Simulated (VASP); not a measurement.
# Si24BMo12 (a cell with a defect) in VASP: a series of runs, part 2 of 2

VASP 6.6.1.

### Step 3. Single point, PBE

Input file INCAR:

```
PREC = Accurate
ENCUT = 520
EDIFF = 1E-6
ISMEAR = 1
SIGMA = 0.1
LREAL = Auto
LASPH = True
NELM = 80
ALGO = Normal
ISIF = 2
LWAVE = False
LCHARG = False
GGA = PE
NBANDS = 158
```

Input file KPOINTS:

```
regular mesh
0
Gamma
  1 1 1
```

Input file POSCAR:

```
Si24BMo12
1.0
   -3.2169367600      3.2169367600      7.8733419900
    3.2169367600     -3.2169367600      7.8733419900
    4.8254051400      4.8254051400    -11.8100129900
Si Mo B
24 12 1
Direct
    0.3342314290      0.3298023708      0.0015455697
    0.0750591945      0.2287487250     -0.0134611495
    0.3397485054      0.3339338123      0.3414497751
    0.1718261447      0.1668795135      0.3344973019
    0.3347891443      0.3297531423      0.6673753616
    0.1677684317      0.1613499033      0.6645222333
    0.3530364942      0.8035604268      0.0062264202
    0.1660155983      0.6650226102     -0.0007377619
    0.3387228599      0.8323020374      0.3373335405
    0.1677869773      0.6672789226      0.3343555522
    0.3385919583      0.8328584355      0.6701341973
    0.1703574333      0.6614323651      0.6658640895
    0.8085028839      0.3526282089      0.0079243087
    0.6712875537      0.1624393475     -0.0003797609
    0.8366099717      0.3321755917      0.3358139789
    0.6706791925      0.1633308603      0.3340628306
    0.8377349900      0.3315543836      0.6686093512
    0.6648552416      0.1660378512      0.6643120955
    0.8440288729      0.8377158797      0.0043458527
    0.6686216134      0.6647584663     -0.0008663521
    0.8400875262      0.8364659132      0.3413873970
    0.6665607279      0.6607349994      0.3313367383
    0.8297171280      0.8196303584      0.6589547215
    0.6693042550      0.6631182459      0.6650890250
    0.0069912087     -0.0001924886      0.0009057271
    0.0016046491     -0.0029576103      0.3316829268
    0.0070587066     -0.0032650898      0.6727698309
   -0.0094781056      0.5207747801      0.0025776074
    0.0021535682      0.5032790550      0.3371781131
    0.0015944342      0.4981733598      0.6667626669
    0.5236196870     -0.0135183201      0.0014831915
    0.5084427138     -0.0041822220      0.3368707814
    0.5055233892     -0.0045000034      0.6669176798
    0.4970465536      0.4941229649      0.0006959001
    0.4952003110      0.4889086113      0.3264455428
    0.5077682828      0.5032243639      0.6718303243
    0.2760190416      0.0350882874     -0.0043171505
```

Potentials or basis: VASP PAW PBE potentials, release 64 (Si, Mo_sv, B).

Run with:

```sh
$ cat potpaw_PBE.64/Si/POTCAR potpaw_PBE.64/Mo_sv/POTCAR potpaw_PBE.64/B/POTCAR > POTCAR
$ mpirun -np 1 vasp_gam > vasp.out
```

OUTCAR:

```text
PREC = Accurate
   ENCUT = 520
   EDIFF = 1E-6
   ISMEAR = 1
   LREAL = Auto
   LASPH = True
   NELM = 80
   ISIF = 2
   GGA = PE

 ion  position               nearest neighbor table
   1  0.334  0.330  0.002-  35 2.58  34 2.59  27 2.60  22 2.61   8 2.65   6 2.66  14 2.67  31 2.71
                            28 2.72   2 2.76
   2  0.075  0.229  0.987-  37 1.80  28 2.24  13 2.25  25 2.61  27 2.64  23 2.68  18 2.71   1 2.76
                            35 2.78   3 2.83  10 2.85
   3  0.340  0.334  0.341-   4 2.56  36 2.58  24 2.60  35 2.62  25 2.63  29 2.64  32 2.64  16 2.65
                            10 2.67   2 2.83
   4  0.172  0.167  0.334-   3 2.56  19 2.59  25 2.63  29 2.63  32 2.64  26 2.64  36 2.65  15 2.65
                             5 2.65   9 2.65
   5  0.335  0.330  0.667-   6 2.61  18 2.62  30 2.62  12 2.62  26 2.62  33 2.63  20 2.63   4 2.65
                            34 2.65  36 2.68  13 3.10   7 3.11
   6  0.168  0.161  0.665-  21 2.57   5 2.61  34 2.61  11 2.62  17 2.62  26 2.63  30 2.64  33 2.65
                            27 2.66   1 2.66
   7  0.353  0.804  0.006-  37 1.94  34 2.41   8 2.49  20 2.54  32 2.55  30 2.60  16 2.68  25 2.71
                            12 2.75  31 2.84  21 3.09   5 3.11
   8  0.166  0.665  0.999-   7 2.49  28 2.56  19 2.57  34 2.60  17 2.61  30 2.62  25 2.63  32 2.65
                             1 2.65   9 2.66
   9  0.339  0.832  0.337-  33 2.59  18 2.60  28 2.60  10 2.61  22 2.62  26 2.62  32 2.63  35 2.64
[... 17 lines left out ...]
  18  0.665  0.166  0.664-  32 2.58   9 2.60  36 2.61  17 2.61   5 2.62  33 2.63  27 2.65  28 2.68
                            23 2.70   2 2.71  13 2.77
  19  0.844  0.838  0.004-  28 2.49  31 2.51   8 2.57  14 2.59   4 2.59  25 2.60  26 2.62  24 2.63
                            36 2.64  20 2.68
  20  0.669  0.665  0.999-  28 2.52  13 2.52  31 2.52   7 2.54  36 2.60  26 2.62   5 2.63  19 2.68
                            21 2.69  34 2.71
  21  0.840  0.836  0.341-   6 2.57  32 2.59  29 2.60  16 2.62  10 2.62  27 2.63  22 2.63  26 2.65
                            20 2.69  34 2.70  13 3.07   7 3.09
  22  0.667  0.661  0.331-  34 2.58  23 2.60  32 2.61  29 2.61   1 2.61  15 2.62   9 2.62  21 2.63
                            35 2.64  27 2.67
  23  0.830  0.820  0.659-  24 2.57  30 2.58  33 2.60  22 2.60  35 2.62  27 2.63  25 2.64  12 2.64
                             2 2.68  18 2.70
  24  0.669  0.663  0.665-  23 2.57   3 2.60  33 2.61  30 2.61  36 2.61  35 2.63  17 2.63  19 2.63
                            11 2.64  25 2.66
[... 247 lines left out ...]
 maximum number of plane-waves:      6590
 NGX is ok and might be reduce to    70
   NGX = 33   NGY = 33   NGZ = 51

 number of electron     267.0000004 magnetization

 Free energy of the ion-electron system (eV)
  ---------------------------------------------------
  ext. energy  EPLUGINS =         0.00000000
  ---------------------------------------------------
  free energy    TOTEN  =      -283.44973800 eV

  energy without entropy =     -283.42265924  energy(sigma->0) =     -283.44071174

 E-fermi :  12.4356     XC(G=0): -12.4239

 val. band max:       12.4353794574   @ k =   0.0000   0.0000   0.0000
 cond. band min:      12.6706931635   @ k =   0.0000   0.0000   0.0000
 fundamental gap:      0.2353137061
 Fermi energy:        12.4356393272

 k-point     1 :       0.0000    0.0000    0.0000
  band No.  band energies     occupation
      1     -48.6246      2.00000
      2     -48.5089      2.00000
      3     -48.4967      2.00000
      4     -48.4252      2.00000
      5     -48.3745      2.00000
      6     -48.3619      2.00000
[... 137 lines left out ...]
    144      14.1757     -0.00000
    145      14.3069     -0.00000
 [bands above 145 left out]

------------------------ aborting loop because EDIFF is reached ----------------------------------------

  FORCE on cell =-STRESS in cart. coord.  units (eV):
  Direction    XX          YY          ZZ          XY          YZ          ZX
  --------------------------------------------------------------------------------------
  -------------------------------------------------------------------------------------
  Total       16.4580067     16.9723973     12.4855300     19.3942045     -5.1226477     -4.0002016
  in kB       53.9376976     55.6235060     40.9187305     63.5604757    -16.7884136    -13.1098296
  external PRESSURE =      50.1599781 kB  Pullay stress =       0.0000000 kB

 VOLUME and BASIS-vectors are now :
 -----------------------------------------------------------------------------
  energy-cutoff  :      520.00
  volume of cell :      488.87
      direct lattice vectors                 reciprocal lattice vectors
    -3.216936760  3.216936760  7.873341990     0.000000000  0.155427364  0.063505434
     3.216936760 -3.216936760  7.873341990     0.155427364  0.000000000  0.063505434
     4.825405140  4.825405140-11.810012990     0.103618243  0.103618243  0.000000000

 POSITION                                       TOTAL-FORCE (eV/Angst)
 -----------------------------------------------------------------------------------
     -0.00679      0.02171      5.20991         0.001787     -0.001723      0.002945
      5.25486      4.26604     -9.25905        -0.006925      0.001436     -0.027266
      1.62893      1.66634      1.27161        -0.001454     -0.000077      0.003073
      1.59817      1.63000     -1.28367        -0.002521     -0.001217     -0.002767
      3.20416      3.23656     -2.64954         0.001892      0.002474      0.003303
      3.18594      3.22724     -5.25676        -0.000708      0.000294     -0.006158
[... 29 lines left out ...]
      3.22724      3.25647      0.02557        -0.000532     -0.002353     -0.000083
      4.02951      5.57963     -9.30957         0.012261     -0.015180      0.001409
 -----------------------------------------------------------------------------------
    total drift:                                0.005777     -0.000928     -0.001952

  FREE ENERGIE OF THE ION-ELECTRON SYSTEM (eV)
  ---------------------------------------------------
  free  energy   TOTEN  =      -283.4497379961 eV

  energy  without entropy=     -283.4226592352  energy(sigma->0) =     -283.44071174
```

OSZICAR:

```text
N       E                     dE             d eps       ncg     rms          rms(c)
DAV:   1     0.363240471776E+04    0.36324E+04   -0.15762E+05   324   0.172E+03
DAV:   2     0.675827682663E+02   -0.35648E+04   -0.34485E+04   378   0.500E+02
DAV:   3    -0.282990597169E+03   -0.35057E+03   -0.33895E+03   400   0.142E+02
[... 11 lines left out ...]
DAV:  15    -0.283449745396E+03    0.57594E-05   -0.11048E-04   408   0.392E-02    0.323E-02
DAV:  16    -0.283449741276E+03    0.41207E-05   -0.25342E-05   392   0.206E-02    0.132E-02
DAV:  17    -0.283449739443E+03    0.18329E-05   -0.49147E-06   296   0.855E-03    0.524E-03
DAV:  18    -0.283449738428E+03    0.10144E-05   -0.15372E-06   224   0.530E-03    0.211E-03
DAV:  19    -0.283449737996E+03    0.43231E-06   -0.26571E-07   176   0.222E-03
   1 F= -.28344974E+03 E0= -.28344071E+03  d E =-.270788E-01
```

It took 9.4 min on 1 thread of Intel Xeon Platinum 8488C (Sapphire Rapids), shared host; peak memory 0.98 GiB.

Results:

* Free energy: -283.4497 eV
* Pressure: 5.0 GPa
* Largest force: 0.028 eV/Å
* Band gap on the k mesh: zero (an odd number of electrons rules out a gap without spin polarisation)

Forces on the atoms (eV/Å):
```
Si   0.002 -0.002  0.003
Si  -0.007  0.001 -0.027
Si  -0.001  0.000  0.003
Si  -0.003 -0.001 -0.003
Si   0.002  0.002  0.003
Si  -0.001  0.000 -0.006
Si   0.010 -0.007  0.011
Si  -0.002  0.000  0.000
Si   0.000  0.002  0.003
Si  -0.003  0.000 -0.004
Si   0.000 -0.001  0.006
Si   0.002 -0.002 -0.004
Si  -0.005  0.007  0.014
Si  -0.002  0.001 -0.003
Si   0.001 -0.001  0.004
Si   0.001 -0.003 -0.004
Si  -0.001  0.000  0.005
Si   0.000  0.001 -0.003
Si   0.000  0.001  0.007
Si   0.001 -0.002 -0.010
Si   0.001  0.001  0.004
Si   0.001  0.002 -0.005
Si  -0.002  0.001  0.003
Si   0.000  0.000 -0.003
Mo   0.001 -0.002 -0.001
Mo   0.002  0.000  0.001
Mo   0.001  0.003 -0.002
Mo   0.001  0.001  0.008
Mo  -0.001  0.001  0.000
Mo   0.001  0.002  0.000
Mo  -0.006  0.010  0.006
Mo   0.000  0.001 -0.001
Mo  -0.002  0.001 -0.001
Mo   0.001  0.001 -0.003
Mo  -0.002 -0.001 -0.001
Mo  -0.001 -0.002  0.000
B    0.012 -0.015  0.001
```

Levels at points of the mesh, in eV from the Fermi level:
```tsv
k point	band 131	band 132	band 133	band 134	band 135	band 136	band 137	band 138
(0.00, 0.00, 0.00)	-0.74	-0.52	-0.39	0.00	0.24	1.04	1.09	1.26
```

Caveat: the k points lie up to 0.92 Å⁻¹ apart, too coarse for converged energies and pressures of a metal; an odd number of electrons without spin polarisation forces a metal; a magnetic or distorted state may lie lower.

### Step 4. Single point, PBE

Input file INCAR:

```
  ALGO = Normal
  EDIFF = 1E-7
  ENCUT = 520
  GGA = PE
  ISIF = 2
  ISMEAR = 1
  LASPH = True
  LCHARG = False
  LREAL = Auto
  LWAVE = False
  NBANDS = 158
  NELM = 60
  PREC = Accurate
  SIGMA = 0.1
```

Input file KPOINTS:

```
k-points
0
Gamma
  1 1 1
```

Input file POSCAR:

```
Si24BMo12
1.0
   -3.2169367600      3.2169367600      7.8733419900
    3.2169367600     -3.2169367600      7.8733419900
    4.8254051400      4.8254051400    -11.8100129900
Si Mo B
24 12 1
Direct
    0.3350130660      0.3315064692      0.0027376976
    0.1200402993      0.2399647892      0.0191580805
    0.3397144409      0.3316490041      0.3392585602
    0.1703909310      0.1657218930      0.3325733184
    0.3339481236      0.3291690430      0.6665970849
    0.1667903973      0.1623955331      0.6633241991
    0.3637231379      0.8144884492      0.0190532188
    0.1637325781      0.6656614690     -0.0025472473
    0.3360957121      0.8326743268      0.3357448656
    0.1674873532      0.6702636341      0.3351825294
    0.3378995484      0.8321797033      0.6693549881
    0.1738111207      0.6492719749      0.6567283799
    0.8125286316      0.3458714941      0.0033013808
    0.6708197277      0.1612408574     -0.0019291644
    0.8345626490      0.3316656011      0.3352315408
    0.6700685424      0.1665625300      0.3339763094
    0.8371511209      0.3308394892      0.6681255576
    0.6666819444      0.1665466853      0.6655340654
    0.8375850630      0.8380692193      0.0028581020
    0.6707965287      0.6652257012     -0.0006150779
    0.8385185660      0.8351583818      0.3396540710
    0.6668427959      0.6615638609      0.3312036925
    0.8209137194      0.8255418800      0.6579461015
    0.6689207017      0.6627115339      0.6643248405
    0.0062039108      0.0008107367      0.0004379943
    0.0011870587     -0.0013767157      0.3325504188
    0.0068962025     -0.0015038694      0.6745469874
   -0.0079024108      0.5160881510      0.0009156744
    0.0001039920      0.5027183175      0.3359202912
    0.0037624918      0.5013967692      0.6688874626
    0.5118299880     -0.0049678616      0.0025133641
    0.5080798420     -0.0035861069      0.3370585376
    0.5053936575     -0.0030005454      0.6678315927
    0.4973447969      0.4925242172     -0.0015208049
    0.4990503188      0.4970681536      0.3319305744
    0.5051953078      0.5015744719      0.6693937413
    0.1964028581     -0.0528757445     -0.1010683012
```

Potentials or basis: VASP PAW PBE potentials, release 64 (Si, Mo_sv, B).

Run with:

```sh
$ cat potpaw_PBE.64/Si/POTCAR potpaw_PBE.64/Mo_sv/POTCAR potpaw_PBE.64/B/POTCAR > POTCAR
$ mpirun -np 1 vasp_gam > vasp.out
```

OUTCAR:

```text
EDIFF = 1E-7
   ENCUT = 520
   GGA = PE
   ISIF = 2
   ISMEAR = 1
   LASPH = True
   LREAL = Auto
   NELM = 60
   PREC = Accurate

 ion  position               nearest neighbor table
   1  0.335  0.332  0.003-  35 2.59  34 2.60  27 2.60  22 2.61  31 2.65   8 2.66   2 2.67  14 2.67
                             6 2.68  28 2.69
   2  0.120  0.240  0.019-  37 1.89  28 2.30  13 2.35  35 2.57   3 2.62  25 2.62   1 2.67  27 2.74
                            10 2.77  23 2.86  18 2.97  31 3.20
   3  0.340  0.332  0.339-   4 2.56  36 2.58  24 2.60  25 2.62   2 2.62  32 2.63  16 2.63  35 2.64
                            29 2.66  10 2.69
   4  0.170  0.166  0.333-   3 2.56  19 2.60  25 2.63  32 2.63  29 2.64  36 2.64   9 2.64  26 2.65
[... 465 lines left out ...]
  in kB       53.8999470     42.1323268     13.8680792     91.9433613    -13.2297522     -6.6822853
  external PRESSURE =      36.6334510 kB  Pullay stress =       0.0000000 kB

 VOLUME and BASIS-vectors are now :
 -----------------------------------------------------------------------------
  energy-cutoff  :      520.00
  volume of cell :      488.87
      direct lattice vectors                 reciprocal lattice vectors
    -3.216936760  3.216936760  7.873341990     0.000000000  0.155427364  0.063505434
     3.216936760 -3.216936760  7.873341990     0.155427364  0.000000000  0.063505434
     4.825405140  4.825405140-11.810012990     0.103618243  0.103618243  0.000000000

 POSITION                                       TOTAL-FORCE (eV/Angst)
 -----------------------------------------------------------------------------------
      0.00193      0.02449      5.21540         0.085651      0.051351      0.023692
      0.47824     -0.29334      2.60819         0.237487      1.204707      0.223270
      1.61111      1.66301      1.27923        -0.035057      0.022791      0.033138
      1.58978      1.61982     -1.28136         0.005602     -0.006952      0.004819
      3.20123      3.23197     -2.65157         0.037150      0.021903     -0.009154
      3.18667      3.21495     -5.24207         0.049042     -0.013534      0.055000
[... 29 lines left out ...]
      3.21845      3.24174      0.02109         0.006302     -0.019579     -0.024713
      6.75273      1.92269     -1.61301        -2.115834     -1.904935     -0.763453
 -----------------------------------------------------------------------------------
    total drift:                               -0.000074     -0.003095     -0.005885

  FREE ENERGIE OF THE ION-ELECTRON SYSTEM (eV)
  ---------------------------------------------------
  free  energy   TOTEN  =      -285.0970684799 eV

  energy  without entropy=     -285.0759192805  energy(sigma->0) =     -285.09001875
```

It took 11 min on 1 thread of Intel Xeon Platinum 8488C (Sapphire Rapids), shared host; peak memory 0.98 GiB.

Results:

| Quantity | Value |
| --- | --- |
| Free energy | -285.0971 eV |
| Pressure | 3.7 GPa |
| Largest force | 2.948 eV/Å |
| Band gap on the k mesh | zero (an odd number of electrons rules out a gap without spin polarisation) |

Forces in eV/Å, atoms in the order of the input:
```
Si   0.086  0.051  0.024
Si   0.237  1.205  0.223
Si  -0.035  0.023  0.033
Si   0.006 -0.007  0.005
Si   0.037  0.022 -0.009
Si   0.049 -0.014  0.055
Si   0.332  0.295  0.088
Si   0.048 -0.038  0.029
Si   0.050 -0.034  0.003
Si   0.103  0.012  0.043
Si   0.029  0.024 -0.004
Si  -0.366  0.072  0.163
Si  -0.203  0.102  0.153
Si   0.002  0.019  0.020
Si   0.055  0.011 -0.059
Si   0.097 -0.013  0.085
Si   0.029  0.033 -0.018
Si   0.052  0.084  0.011
Si   0.108 -0.082 -0.129
Si   0.027  0.068  0.065
Si   0.017 -0.001 -0.009
Si   0.053  0.032  0.038
Si   0.228 -0.185 -0.049
Si   0.027  0.025  0.005
Mo   0.062 -0.002  0.017
Mo   0.096  0.034 -0.006
Mo   0.109  0.053 -0.037
Mo  -0.079  0.092 -0.025
Mo   0.044 -0.001 -0.032
Mo   0.107  0.074  0.077
Mo   0.355 -0.206 -0.153
Mo   0.061  0.031 -0.003
Mo   0.091  0.038 -0.005
Mo  -0.021  0.016  0.066
Mo   0.215  0.093  0.123
Mo   0.006 -0.020 -0.025
B   -2.116 -1.905 -0.763
```

Caveat: the k points lie up to 0.92 Å⁻¹ apart, too coarse for converged energies and pressures of a metal; an odd number of electrons without spin polarisation forces a metal; a magnetic or distorted state may lie lower.

### Step 5. Overview

| cell | gap on the mesh (eV) | pressure (GPa) | largest force (eV/Å) |
| --- | --- | --- | --- |
| as given, atomic positions A | none | 3.7 | 2.95 |
| as given, atomic positions B | none | 5.0 | 0.03 |
| as given, atomic positions C | none | 3.7 | 2.95 |

Alike in all rows: task single point; level PBE; potentials or basis VASP PAW PBE potentials, release 64 (Si, Mo_sv, B); no spin polarisation; k mesh 1 × 1 × 1; cutoff (eV) 520; smearing methfessel-paxton 0.1 eV.

Caveats: all runs use coarse meshes; an odd number of electrons without spin polarisation forces a metal; a magnetic or distorted state may lie lower.

Absolute energies hang on the potentials; compare differences alone.

The gap in the log of VASP goes by the Fermi energy; the results here count the filled bands.